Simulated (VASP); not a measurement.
# Gap, carriers and strain in BAs (F-43m), part 2 of 3

The runs below take BAs at its given cell and follow the band edges through several levels. The start is a cell from a database of measured crystal structures.

VASP 6.6.1, plane waves and PAW; the level of theory is named at each step.

So far, least gap on mesh and path (eV): step 3 (bands on a dense mesh, PBE) 1.17; step 5 (bands with spin-orbit coupling, PBE, spin-orbit coupling) 1.11.

**8. Bands on the mesh of the strain series**

The unstrained gap is taken on the mesh of the strained cells, so that mesh errors cancel.

INCAR reads:

```
SYSTEM = BAs
PREC = Accurate
ENCUT = 420
EDIFF = 1E-06
NELM = 100
ISMEAR = 0
SIGMA = 0.02
LREAL = .FALSE.
ALGO = Normal
GGA = PE
NBANDS = 16
LORBIT = 11
LWAVE = .FALSE.
LCHARG = .FALSE.
KPAR = 4
ISIF = 2
```

POSCAR reads:

```
BAs
1.0
    0.0000000000      2.3885000000      2.3885000000
    2.3885000000      0.0000000000      2.3885000000
    2.3885000000      2.3885000000      0.0000000000
B As
1 1
Direct
    0.0000000000      0.0000000000      0.0000000000
    0.2500000000      0.2500000000      0.2500000000
```

KPOINTS reads:

```
Automatic mesh
0
Gamma
10 10 10
0 0 0
```

KPOINTS_OPT reads:

```
Line mode
16
Line-mode
Reciprocal
  0.00000000   0.00000000   0.00000000 GAMMA
  0.50000000   0.00000000   0.50000000 X

  0.50000000   0.00000000   0.50000000 X
  0.50000000   0.25000000   0.75000000 W

  0.50000000   0.25000000   0.75000000 W
  0.37500000   0.37500000   0.75000000 K

  0.37500000   0.37500000   0.75000000 K
  0.00000000   0.00000000   0.00000000 GAMMA

  0.00000000   0.00000000   0.00000000 GAMMA
  0.50000000   0.50000000   0.50000000 L

  0.50000000   0.50000000   0.50000000 L
  0.62500000   0.25000000   0.62500000 U

  0.62500000   0.25000000   0.62500000 U
  0.50000000   0.25000000   0.75000000 W

  0.50000000   0.25000000   0.75000000 W
  0.50000000   0.50000000   0.50000000 L

  0.50000000   0.50000000   0.50000000 L
  0.37500000   0.37500000   0.75000000 K

  0.62500000   0.25000000   0.62500000 U
  0.50000000   0.00000000   0.50000000 X
```

The projector-augmented-wave data sets are B and As (PBE family, release 64).

Command:

```bash
> mpirun -np 4 vasp_std
```

Run time: 3.8 s. Hardware: 4 MPI ranks of Intel Xeon 6975P-C (Granite Rapids), shared host; peak memory 0.55 GiB; 13 s of CPU time.

This step gave:

- SCF cycles: 11
- bands: 16
- irreducible k-points: 47
- free energy (TOTEN): -11.40 eV
- Fermi energy: 6.247 eV
- pressure: 3.497 GPa
- least gap on mesh and path: 1.171 eV
- least direct gap on mesh and path: 3.270 eV
- conduction bottom at k: 0.4, 0.4, 0

The electronic bands at the labelled points (eV, zero at the valence-band top; v1 is the highest filled band, c1 the lowest empty one):

| point | v3 | v2 | v1 | c1 | c2 | c3 | c4 |
| --- | --- | --- | --- | --- | --- | --- | --- |
| Γ | 0.00 | 0.00 | 0.00 | 3.27 | 3.27 | 3.27 | 4.68 |
| 0.53 of the way | -4.47 | -2.88 | -2.88 | 1.55 | 4.22 | 7.74 | 7.74 |
| X | -8.53 | -4.08 | -4.08 | 1.42 | 1.44 | 11.36 | 11.36 |
| 0.47 of the way | -8.35 | -4.75 | -4.64 | 2.71 | 2.82 | 9.87 | 10.18 |
| W | -8.07 | -5.49 | -5.20 | 5.24 | 5.93 | 6.80 | 7.03 |
| 0.53 of the way | -8.11 | -5.82 | -4.22 | 3.20 | 5.62 | 8.11 | 8.65 |
| K | -8.15 | -5.96 | -3.49 | 2.04 | 5.54 | 9.20 | 9.75 |
| 0.47 of the way | -5.47 | -4.08 | -1.29 | 3.93 | 5.11 | 6.01 | 7.00 |
| Γ | 0.00 | 0.00 | 0.00 | 3.27 | 3.27 | 3.27 | 4.68 |
| 0.53 of the way | -5.32 | -1.23 | -1.23 | 3.02 | 4.71 | 4.71 | 8.10 |
| L | -8.79 | -1.82 | -1.82 | 2.69 | 4.78 | 4.78 | 8.86 |
| 0.53 of the way | -8.36 | -4.45 | -2.65 | 2.95 | 6.11 | 6.65 | 8.74 |
| U | -8.15 | -5.96 | -3.49 | 2.04 | 5.54 | 9.20 | 9.75 |
| 0.53 of the way | -8.10 | -5.79 | -4.39 | 3.50 | 5.64 | 7.90 | 8.40 |
| W | -8.07 | -5.49 | -5.20 | 5.24 | 5.93 | 6.80 | 7.03 |
| 0.47 of the way | -8.24 | -4.76 | -3.23 | 4.03 | 4.84 | 7.60 | 9.05 |
| L | -8.79 | -1.82 | -1.82 | 2.69 | 4.78 | 4.78 | 8.86 |
| 0.47 of the way | -8.45 | -4.02 | -2.50 | 3.11 | 5.67 | 6.27 | 8.98 |
| K | -8.15 | -5.96 | -3.49 | 2.04 | 5.54 | 9.20 | 9.75 |
| jump to U | -8.15 | -5.96 | -3.49 | 2.04 | 5.54 | 9.20 | 9.75 |
| 0.53 of the way | -8.44 | -4.83 | -3.95 | 1.56 | 2.64 | 10.76 | 10.86 |
| X | -8.53 | -4.08 | -4.08 | 1.42 | 1.44 | 11.36 | 11.36 |

Of the projections kept (B, As), the largest for each band there; the rest of the weight can lie on other orbitals:

| point | v3 | v2 | v1 | c1 | c2 | c3 | c4 |
| --- | --- | --- | --- | --- | --- | --- | --- |
| Γ | As 0.51 | As 0.51 | As 0.51 | As 0.68 | As 0.68 | As 0.68 | B 0.57 |
| X | B 0.59 | As 0.57 | As 0.57 | B 0.50 | As 0.61 | B 0.54 | B 0.54 |
| W | B 0.63 | As 0.65 | As 0.54 | B 0.70 | B 0.67 | As 1.00 | As 0.65 |
| K | B 0.60 | As 0.60 | As 0.57 | As 0.55 | B 0.56 | As 0.52 | As 0.53 |
| Γ | As 0.51 | As 0.51 | As 0.51 | As 0.68 | As 0.68 | As 0.68 | B 0.57 |
| L | As 0.51 | As 0.55 | As 0.55 | B 0.51 | As 0.65 | As 0.65 | B 0.75 |

On this path the gap is indirect, 1.17 eV, with the valence top at Γ and the conduction bottom between Γ and X. The least direct gap is 3.27 eV.

**9. Strained cell, atoms relaxed, strain hydrostatic -0.5 %**

Strain can move atoms inside the cell where symmetry leaves them free, so a relaxation comes before the gap is read.

INCAR, as its differences from that of step 8:

```diff
@@ -10,3 +10,3 @@
 GGA = PE
-NBANDS = 16
+NBANDS = 10
 LORBIT = 11
@@ -15,2 +15,5 @@
 KPAR = 4
+IBRION = 2
+NSW = 30
 ISIF = 2
+EDIFFG = -0.003
```

POSCAR reads:

```
BAs
1.0
    0.0000000000      2.3765575000      2.3765575000
    2.3765575000      0.0000000000      2.3765575000
    2.3765575000      2.3765575000      0.0000000000
B As
1 1
Direct
    0.0000000000      0.0000000000      0.0000000000
    0.2500000000      0.2500000000      0.2500000000
```

KPOINTS is that of step 8.

Command:

```bash
> mpirun -np 4 vasp_std
```

The job ended after 1.8 s (4 MPI ranks; peak memory 0.51 GiB).

The forces vanish from the start, and no atom moves.

This step gave:

* SCF cycles: 12
* bands: 10
* free energy (TOTEN): -11.39 eV
* Fermi energy: 6.44 eV
* pressure: 5.738 GPa
* gap on the k-mesh: 1.156 eV
* least direct gap on the k-mesh: 3.289 eV

**10. Bands of the strained cell, strain hydrostatic -0.5 %**

The gap is read at the strained, relaxed geometry.

INCAR, as its differences from that of step 9:

```diff
@@ -10,3 +10,3 @@
 GGA = PE
-NBANDS = 10
+NBANDS = 16
 LORBIT = 11
@@ -15,5 +15,2 @@
 KPAR = 4
-IBRION = 2
-NSW = 30
 ISIF = 2
-EDIFFG = -0.003
```

POSCAR is that of step 9.

KPOINTS is that of step 9.

KPOINTS_OPT is that of step 8.

Command:

```bash
> mpirun -np 4 vasp_std
```

Wall time 4 s (4 MPI ranks); peak memory 0.56 GiB; 13 s of CPU time.

Numbers from this step:

| Property | Result |
| --- | --- |
| SCF cycles | 11 |
| bands | 16 |
| Fermi energy | 6.435 eV |
| pressure | 5.762 GPa |
| least gap on mesh and path | 1.155 eV |
| least direct gap on mesh and path | 3.289 eV |

The electronic bands at the labelled points (eV, zero at the valence-band top; v1 is the highest filled band, c1 the lowest empty one):

| point | v3 | v2 | v1 | c1 | c2 | c3 | c4 |
| --- | --- | --- | --- | --- | --- | --- | --- |
| Γ | 0.00 | 0.00 | 0.00 | 3.29 | 3.29 | 3.29 | 4.88 |
| 0.53 of the way | -4.48 | -2.93 | -2.93 | 1.55 | 4.25 | 7.83 | 7.83 |
| X | -8.62 | -4.15 | -4.15 | 1.40 | 1.42 | 11.50 | 11.50 |
| 0.47 of the way | -8.43 | -4.82 | -4.72 | 2.70 | 2.83 | 9.98 | 10.30 |
| W | -8.14 | -5.58 | -5.29 | 5.24 | 6.02 | 6.83 | 7.12 |
| 0.47 of the way | -8.17 | -5.88 | -4.46 | 3.51 | 5.68 | 7.98 | 8.49 |
| K | -8.23 | -6.06 | -3.54 | 2.03 | 5.57 | 9.30 | 9.88 |
| 0.53 of the way | -4.82 | -3.55 | -1.00 | 4.05 | 4.72 | 5.62 | 7.05 |
| Γ | 0.00 | 0.00 | 0.00 | 3.29 | 3.29 | 3.29 | 4.88 |
| 0.53 of the way | -5.37 | -1.25 | -1.25 | 3.10 | 4.74 | 4.74 | 8.20 |
| L | -8.90 | -1.85 | -1.85 | 2.78 | 4.79 | 4.79 | 8.89 |
| 0.47 of the way | -8.55 | -4.07 | -2.53 | 3.13 | 5.74 | 6.31 | 9.06 |
| U | -8.23 | -6.06 | -3.54 | 2.03 | 5.57 | 9.30 | 9.88 |
| 0.47 of the way | -8.18 | -5.92 | -4.29 | 3.21 | 5.66 | 8.19 | 8.75 |
| W | -8.14 | -5.58 | -5.29 | 5.24 | 6.02 | 6.83 | 7.12 |
| 0.47 of the way | -8.33 | -4.83 | -3.28 | 4.05 | 4.88 | 7.69 | 9.15 |
| L | -8.90 | -1.85 | -1.85 | 2.78 | 4.79 | 4.79 | 8.89 |
| 0.53 of the way | -8.46 | -4.50 | -2.69 | 2.97 | 6.18 | 6.70 | 8.82 |
| K | -8.23 | -6.06 | -3.54 | 2.03 | 5.57 | 9.30 | 9.88 |
| jump to U | -8.23 | -6.06 | -3.54 | 2.03 | 5.57 | 9.30 | 9.88 |
| 0.47 of the way | -8.49 | -5.08 | -3.97 | 1.59 | 2.95 | 10.73 | 10.87 |
| X | -8.62 | -4.15 | -4.15 | 1.40 | 1.42 | 11.50 | 11.50 |

Of the projections kept (B, As), the largest for each band there; the rest of the weight can lie on other orbitals:

| point | v3 | v2 | v1 | c1 | c2 | c3 | c4 |
| --- | --- | --- | --- | --- | --- | --- | --- |
| Γ | As 0.51 | As 0.51 | As 0.51 | As 0.69 | As 0.69 | As 0.69 | B 0.58 |
| X | B 0.59 | As 0.57 | As 0.57 | B 0.50 | As 0.62 | B 0.54 | B 0.54 |
| W | B 0.63 | As 0.65 | As 0.54 | B 0.70 | B 0.67 | As 1.00 | As 0.65 |
| K | B 0.60 | As 0.60 | As 0.57 | As 0.55 | B 0.56 | As 0.52 | As 0.53 |
| Γ | As 0.51 | As 0.51 | As 0.51 | As 0.69 | As 0.69 | As 0.69 | B 0.58 |
| L | As 0.51 | As 0.55 | As 0.55 | B 0.50 | As 0.66 | As 0.66 | B 0.75 |

On this path the gap is indirect, 1.16 eV, with the valence top at Γ and the conduction bottom between Γ and X. The least direct gap is 3.29 eV.

**11. Strained cell, atoms relaxed, strain hydrostatic 0.5 %**

INCAR, as its differences from that of step 10:

```diff
@@ -10,3 +10,3 @@
 GGA = PE
-NBANDS = 16
+NBANDS = 10
 LORBIT = 11
@@ -15,2 +15,5 @@
 KPAR = 4
+IBRION = 2
+NSW = 30
 ISIF = 2
+EDIFFG = -0.003
```

POSCAR reads:

```
BAs
1.0
    0.0000000000      2.4004425000      2.4004425000
    2.4004425000      0.0000000000      2.4004425000
    2.4004425000      2.4004425000      0.0000000000
B As
1 1
Direct
    0.0000000000      0.0000000000      0.0000000000
    0.2500000000      0.2500000000      0.2500000000
```

KPOINTS is that of step 10.

Command:

```bash
> mpirun -np 4 vasp_std
```

The job ended after 1.8 s (4 MPI ranks; peak memory 0.51 GiB).

The forces vanish from the start, and no atom moves.

**12. Bands of the strained cell, strain hydrostatic 0.5 %**

INCAR, as its differences from that of step 11:

```diff
@@ -10,3 +10,3 @@
 GGA = PE
-NBANDS = 10
+NBANDS = 16
 LORBIT = 11
@@ -15,5 +15,2 @@
 KPAR = 4
-IBRION = 2
-NSW = 30
 ISIF = 2
-EDIFFG = -0.003
```

POSCAR is that of step 11.

KPOINTS is that of step 11.

KPOINTS_OPT is that of step 10.

Command:

```bash
> mpirun -np 4 vasp_std
```

Run time: 3.8 s. Hardware: 4 MPI ranks; peak memory 0.56 GiB.

The electronic bands at the labelled points (eV, zero at the valence-band top; v1 is the highest filled band, c1 the lowest empty one):

| point | v3 | v2 | v1 | c1 | c2 | c3 | c4 |
| --- | --- | --- | --- | --- | --- | --- | --- |
| Γ | 0.00 | 0.00 | 0.00 | 3.25 | 3.25 | 3.25 | 4.49 |
| 0.53 of the way | -4.46 | -2.83 | -2.83 | 1.56 | 4.20 | 7.66 | 7.66 |
| X | -8.45 | -4.02 | -4.02 | 1.44 | 1.45 | 11.22 | 11.22 |
| 0.47 of the way | -8.28 | -4.67 | -4.57 | 2.71 | 2.81 | 9.76 | 10.06 |
| W | -8.00 | -5.40 | -5.11 | 5.24 | 5.85 | 6.77 | 6.94 |
| 0.53 of the way | -8.04 | -5.73 | -4.16 | 3.19 | 5.58 | 8.02 | 8.56 |
| K | -8.08 | -5.86 | -3.44 | 2.04 | 5.50 | 9.11 | 9.63 |
| 0.47 of the way | -5.43 | -4.01 | -1.28 | 3.87 | 5.07 | 5.95 | 6.93 |
| Γ | 0.00 | 0.00 | 0.00 | 3.25 | 3.25 | 3.25 | 4.49 |
| 0.47 of the way | -4.51 | -1.05 | -1.05 | 3.03 | 4.54 | 4.54 | 7.56 |
| L | -8.68 | -1.80 | -1.80 | 2.60 | 4.76 | 4.76 | 8.83 |
| 0.47 of the way | -8.35 | -3.97 | -2.46 | 3.08 | 5.60 | 6.23 | 8.90 |
| U | -8.08 | -5.86 | -3.44 | 2.04 | 5.50 | 9.11 | 9.63 |
| 0.47 of the way | -8.04 | -5.73 | -4.16 | 3.19 | 5.58 | 8.02 | 8.56 |
| W | -8.00 | -5.40 | -5.11 | 5.24 | 5.85 | 6.77 | 6.94 |
| 0.47 of the way | -8.15 | -4.70 | -3.17 | 4.00 | 4.79 | 7.52 | 8.95 |
| L | -8.68 | -1.80 | -1.80 | 2.60 | 4.76 | 4.76 | 8.83 |
| 0.47 of the way | -8.35 | -3.97 | -2.46 | 3.08 | 5.60 | 6.23 | 8.90 |
| K | -8.08 | -5.86 | -3.44 | 2.04 | 5.50 | 9.11 | 9.63 |
| jump to U | -8.08 | -5.86 | -3.44 | 2.04 | 5.50 | 9.11 | 9.63 |
| 0.47 of the way | -8.33 | -4.92 | -3.85 | 1.62 | 2.94 | 10.48 | 10.59 |
| X | -8.45 | -4.02 | -4.02 | 1.44 | 1.45 | 11.22 | 11.22 |

Of the projections kept (B, As), the largest for each band there; the rest of the weight can lie on other orbitals:

| point | v3 | v2 | v1 | c1 | c2 | c3 | c4 |
| --- | --- | --- | --- | --- | --- | --- | --- |
| Γ | As 0.51 | As 0.51 | As 0.51 | As 0.68 | As 0.68 | As 0.68 | B 0.57 |
| X | B 0.59 | As 0.57 | As 0.57 | B 0.50 | As 0.60 | B 0.54 | B 0.54 |
| W | B 0.64 | As 0.65 | As 0.54 | B 0.70 | B 0.68 | As 1.00 | As 0.65 |
| K | B 0.60 | As 0.60 | As 0.57 | As 0.55 | B 0.57 | As 0.51 | As 0.53 |
| Γ | As 0.51 | As 0.51 | As 0.51 | As 0.68 | As 0.68 | As 0.68 | B 0.57 |
| L | As 0.51 | As 0.55 | As 0.55 | B 0.51 | As 0.65 | As 0.65 | B 0.75 |

On this path the gap is indirect, 1.19 eV, with the valence top at Γ and the conduction bottom between Γ and X. The least direct gap is 3.25 eV.

**13. Strained cell, atoms relaxed, strain along x -0.5 %**

INCAR, as its differences from that of step 12:

```diff
@@ -10,3 +10,3 @@
 GGA = PE
-NBANDS = 16
+NBANDS = 10
 LORBIT = 11
@@ -15,2 +15,5 @@
 KPAR = 4
+IBRION = 2
+NSW = 30
 ISIF = 2
+EDIFFG = -0.003
```

POSCAR reads:

```
BAs
1.0
    0.0000000000      2.3885000000      2.3885000000
    2.3765575000      0.0000000000      2.3885000000
    2.3765575000      2.3885000000      0.0000000000
B As
1 1
Direct
    0.0000000000      0.0000000000      0.0000000000
    0.2500000000      0.2500000000      0.2500000000
```

KPOINTS is that of step 12.

Command:

```bash
> mpirun -np 4 vasp_std
```

Run time: 2.4 s. Hardware: 4 MPI ranks; peak memory 0.55 GiB.

The run keeps the 8 symmetry operations of its start, so it cannot find a distortion of lower symmetry.

The forces vanish from the start, and no atom moves.

**14. Bands of the strained cell, strain along x -0.5 %**

INCAR, as its differences from that of step 13:

```diff
@@ -10,3 +10,3 @@
 GGA = PE
-NBANDS = 10
+NBANDS = 16
 LORBIT = 11
@@ -15,5 +15,2 @@
 KPAR = 4
-IBRION = 2
-NSW = 30
 ISIF = 2
-EDIFFG = -0.003
```

POSCAR is that of step 13.

KPOINTS is that of step 13.

KPOINTS_OPT reads:

```
Line mode
16
Line-mode
Reciprocal
  0.00000000   0.00000000   0.00000000 GAMMA
  0.50000000   0.00000000   0.50000000 X

  0.50000000   0.00000000   0.50000000 X
  0.75251888   0.25251888   0.50000000 Y

  0.75251888   0.25251888   0.50000000 Y
  0.75251888   0.37625944   0.37625944 S

  0.75251888   0.37625944   0.37625944 S
  0.00000000   0.00000000   0.00000000 GAMMA

  0.00000000   0.00000000   0.00000000 GAMMA
  0.00000000  -0.50000000  -0.50000000 Z

  0.00000000  -0.50000000  -0.50000000 Z
  0.24748112  -0.37625944  -0.37625944 S1

  0.24748112  -0.37625944  -0.37625944 S1
  0.50000000   0.00000000   0.00000000 N

  0.50000000   0.00000000   0.00000000 N
  0.50000000  -0.25000000   0.25000000 P

  0.50000000  -0.25000000   0.25000000 P
  0.24748112  -0.50000000  -0.25251888 Y1

  0.24748112  -0.50000000  -0.25251888 Y1
  0.00000000  -0.50000000  -0.50000000 Z

  0.50000000   0.00000000   0.50000000 X
  0.50000000  -0.25000000   0.25000000 P
```

Command:

```bash
> mpirun -np 4 vasp_std
```

It took 5 s on 4 MPI ranks; peak memory 0.65 GiB.

The electronic bands at the labelled points (eV, zero at the valence-band top; v1 is the highest filled band, c1 the lowest empty one):

| point | v3 | v2 | v1 | c1 | c2 | c3 | c4 |
| --- | --- | --- | --- | --- | --- | --- | --- |
| Γ | -0.05 | -0.05 | 0.00 | 3.22 | 3.26 | 3.26 | 4.72 |
| 0.53 of the way | -4.52 | -2.92 | -2.91 | 1.54 | 4.20 | 7.69 | 7.79 |
| X | -8.61 | -4.12 | -4.12 | 1.40 | 1.42 | 11.34 | 11.41 |
| 0.53 of the way | -8.37 | -4.95 | -4.81 | 3.05 | 3.20 | 9.39 | 9.70 |
| Y | -8.12 | -5.56 | -5.26 | 5.18 | 5.89 | 6.76 | 7.00 |
| 0.53 of the way | -8.16 | -5.88 | -4.30 | 3.09 | 5.49 | 8.15 | 8.69 |
| S | -8.20 | -6.01 | -3.58 | 1.95 | 5.40 | 9.24 | 9.78 |
| 0.53 of the way | -4.84 | -3.54 | -1.06 | 3.95 | 4.68 | 5.58 | 6.97 |
| Γ | -0.05 | -0.05 | 0.00 | 3.22 | 3.26 | 3.26 | 4.72 |
| 0.53 of the way | -4.47 | -2.95 | -2.95 | 1.48 | 4.19 | 7.74 | 7.74 |
| Z | -8.57 | -4.17 | -4.17 | 1.35 | 1.36 | 11.38 | 11.38 |
| 0.47 of the way | -8.47 | -4.90 | -4.04 | 1.48 | 2.54 | 10.79 | 10.88 |
| S1 | -8.20 | -6.01 | -3.58 | 1.95 | 5.40 | 9.24 | 9.78 |
| 0.53 of the way | -8.51 | -4.05 | -2.58 | 3.04 | 5.70 | 6.25 | 8.93 |
| N | -8.86 | -1.89 | -1.83 | 2.68 | 4.73 | 4.77 | 8.84 |
| 0.53 of the way | -8.30 | -4.83 | -3.27 | 4.04 | 4.87 | 7.59 | 9.05 |
| P | -8.13 | -5.55 | -5.27 | 5.25 | 5.98 | 6.83 | 7.09 |
| 0.53 of the way | -8.21 | -6.03 | -3.54 | 2.06 | 5.58 | 9.11 | 9.71 |
| Y1 | -8.12 | -5.56 | -5.26 | 5.18 | 5.89 | 6.76 | 7.00 |
| 0.53 of the way | -8.39 | -4.82 | -4.71 | 2.61 | 2.71 | 9.90 | 10.22 |
| Z | -8.57 | -4.17 | -4.17 | 1.35 | 1.36 | 11.38 | 11.38 |
| jump to X | -8.61 | -4.12 | -4.12 | 1.40 | 1.42 | 11.34 | 11.41 |
| 0.47 of the way | -8.42 | -4.79 | -4.70 | 2.71 | 2.82 | 9.93 | 10.22 |
| P | -8.13 | -5.55 | -5.27 | 5.25 | 5.98 | 6.83 | 7.09 |

Of the projections kept (B, As), the largest for each band there; the rest of the weight can lie on other orbitals:

| point | v3 | v2 | v1 | c1 | c2 | c3 | c4 |
| --- | --- | --- | --- | --- | --- | --- | --- |
| Γ | As 0.51 | As 0.51 | As 0.51 | As 0.68 | As 0.68 | As 0.68 | B 0.57 |
| X | B 0.59 | As 0.57 | As 0.57 | B 0.50 | As 0.62 | B 0.54 | B 0.54 |
| Y | B 0.63 | As 0.65 | As 0.54 | B 0.70 | B 0.66 | As 0.98 | As 0.65 |
| S | B 0.60 | As 0.60 | As 0.57 | As 0.55 | B 0.55 | As 0.52 | As 0.53 |
| Γ | As 0.51 | As 0.51 | As 0.51 | As 0.68 | As 0.68 | As 0.68 | B 0.57 |
| Z | B 0.59 | As 0.57 | As 0.57 | B 0.50 | As 0.61 | B 0.54 | B 0.54 |

The path shows an indirect gap of 1.09 eV (valence top at Γ, conduction bottom between Γ and Z). The least direct gap is 3.22 eV.

**15. Strained cell, atoms relaxed, strain along x 0.5 %**

INCAR, as its differences from that of step 14:

```diff
@@ -10,3 +10,3 @@
 GGA = PE
-NBANDS = 16
+NBANDS = 10
 LORBIT = 11
@@ -15,2 +15,5 @@
 KPAR = 4
+IBRION = 2
+NSW = 30
 ISIF = 2
+EDIFFG = -0.003
```

POSCAR reads:

```
BAs
1.0
    0.0000000000      2.3885000000      2.3885000000
    2.4004425000      0.0000000000      2.3885000000
    2.4004425000      2.3885000000      0.0000000000
B As
1 1
Direct
    0.0000000000      0.0000000000      0.0000000000
    0.2500000000      0.2500000000      0.2500000000
```

KPOINTS is that of step 14.

Command:

```bash
> mpirun -np 4 vasp_std
```

It took 2.6 s on 4 MPI ranks; peak memory 0.55 GiB; 7.5 s of CPU time.

The forces vanish from the start, and no atom moves.

**16. Bands of the strained cell, strain along x 0.5 %**

INCAR, as its differences from that of step 15:

```diff
@@ -10,3 +10,3 @@
 GGA = PE
-NBANDS = 10
+NBANDS = 16
 LORBIT = 11
@@ -15,5 +15,2 @@
 KPAR = 4
-IBRION = 2
-NSW = 30
 ISIF = 2
-EDIFFG = -0.003
```

POSCAR is that of step 15.

KPOINTS is that of step 15.

KPOINTS_OPT reads:

```
Line mode
16
Line-mode
Reciprocal
  0.00000000   0.00000000   0.00000000 GAMMA
 -0.50000000  -0.50000000   0.00000000 X

 -0.50000000  -0.50000000   0.00000000 X
 -0.74751863  -0.50000000  -0.24751863 Y

 -0.74751863  -0.50000000  -0.24751863 Y
 -0.74751863  -0.37375931  -0.37375931 S

 -0.74751863  -0.37375931  -0.37375931 S
  0.00000000   0.00000000   0.00000000 GAMMA

  0.00000000   0.00000000   0.00000000 GAMMA
  0.00000000   0.50000000   0.50000000 Z

  0.00000000   0.50000000   0.50000000 Z
 -0.25248137   0.37375931   0.37375931 S1

 -0.25248137   0.37375931   0.37375931 S1
 -0.50000000   0.00000000   0.00000000 N

 -0.50000000   0.00000000   0.00000000 N
 -0.50000000  -0.25000000   0.25000000 P

 -0.50000000  -0.25000000   0.25000000 P
 -0.25248137   0.24751863   0.50000000 Y1

 -0.25248137   0.24751863   0.50000000 Y1
  0.00000000   0.50000000   0.50000000 Z

 -0.50000000  -0.50000000   0.00000000 X
 -0.50000000  -0.25000000   0.25000000 P
```

Command:

```bash
> mpirun -np 4 vasp_std
```

Run time: 5.2 s. Hardware: 4 MPI ranks; peak memory 0.64 GiB.

Within 0.02 Å the cell has space group F-43m; at a tight tolerance a small distortion makes it I-4m2.

**17. Deformation of the gap**

This step: gap under strain, PBE; plane waves and PAW (VASP 6.6.1).

The slopes are differences of the gaps above.

This step runs nothing: it gathers the runs above.

Linear strain along the axis, or along all three, without spin-orbit coupling; gaps are the least on mesh and path; a direction without two finished runs is left out; the two slopes differ by curvature, or where strain splits an edge or moves it to another point. Gap under strain:

| strain | gap at -0.5 % (eV) | gap unstrained (eV) | gap at +0.5 % (eV) | slope under compression (eV per unit strain) | slope under tension (eV per unit strain) |
| --- | --- | --- | --- | --- | --- |
| hydrostatic | 1.155 | 1.171 | 1.186 | 3.16 | 3.08 |
| along x | 1.089 | 1.171 | 1.138 | 16.24 | -6.5 |

**18. Orbitals for bands with HSE06**

This step: PBE; plane waves and PAW (B, As) (VASP 6.6.1).

The hybrid starts from PBE orbitals, which saves many expensive cycles.

INCAR reads:

```
SYSTEM = BAs
PREC = Accurate
ENCUT = 420
EDIFF = 1E-05
NELM = 100
ISMEAR = 0
SIGMA = 0.02
LREAL = .FALSE.
ALGO = Normal
GGA = PE
NBANDS = 10
LORBIT = 11
LWAVE = .TRUE.
LCHARG = .FALSE.
KPAR = 4
```

POSCAR reads:

```
BAs
1.0
    0.0000000000      2.3885000000      2.3885000000
    2.3885000000      0.0000000000      2.3885000000
    2.3885000000      2.3885000000      0.0000000000
B As
1 1
Direct
    0.0000000000      0.0000000000      0.0000000000
    0.2500000000      0.2500000000      0.2500000000
```

KPOINTS reads:

```
Automatic mesh
0
Gamma
6 6 6
0 0 0
```

Command:

```bash
> mpirun -np 4 vasp_std
```

Wall time 1.4 s (4 MPI ranks); peak memory 0.47 GiB.

A gap read on the k-mesh alone can miss the band edges.

This step gave:

| Property | Result |
| --- | --- |
| bands | 10 |
| irreducible k-points | 16 |
| symmetry operations | 24 |
| free energy (TOTEN) | -11.38 eV |
| Fermi energy | 6.260 eV |
| pressure | 3.544 GPa |
| conduction bottom at k | 0.3333, 0.3333, 0 |
| gap on the k-mesh | 1.268 eV |
| least direct gap on the k-mesh | 3.268 eV |

At this level the gap is 1.27 eV on the k-mesh of the self-consistent run, which can miss the band edges.

[end of part 2 of 3]

[Lines on the potential files, build, host, timing and source positions are cut from VASP's logs without a mark.]

[Logs are printed without paths, hosts, clocks, repeated set-up lines and the standing remarks that a program may print on its own settings, such as how far it seeks lower states.]

[Hosts, paths, dates, database ids (printed as entryN), source tags and the programs' standing remarks are cut or masked in the printed files.]

[In band tables of VASP the shares of atoms and orbitals are scaled to a sum of 1 inside the atoms' spheres.]

[Gaps and slopes under strain along one axis are those of the sampled path and mesh points; where strain splits equal valleys, another of them can be the edge.]
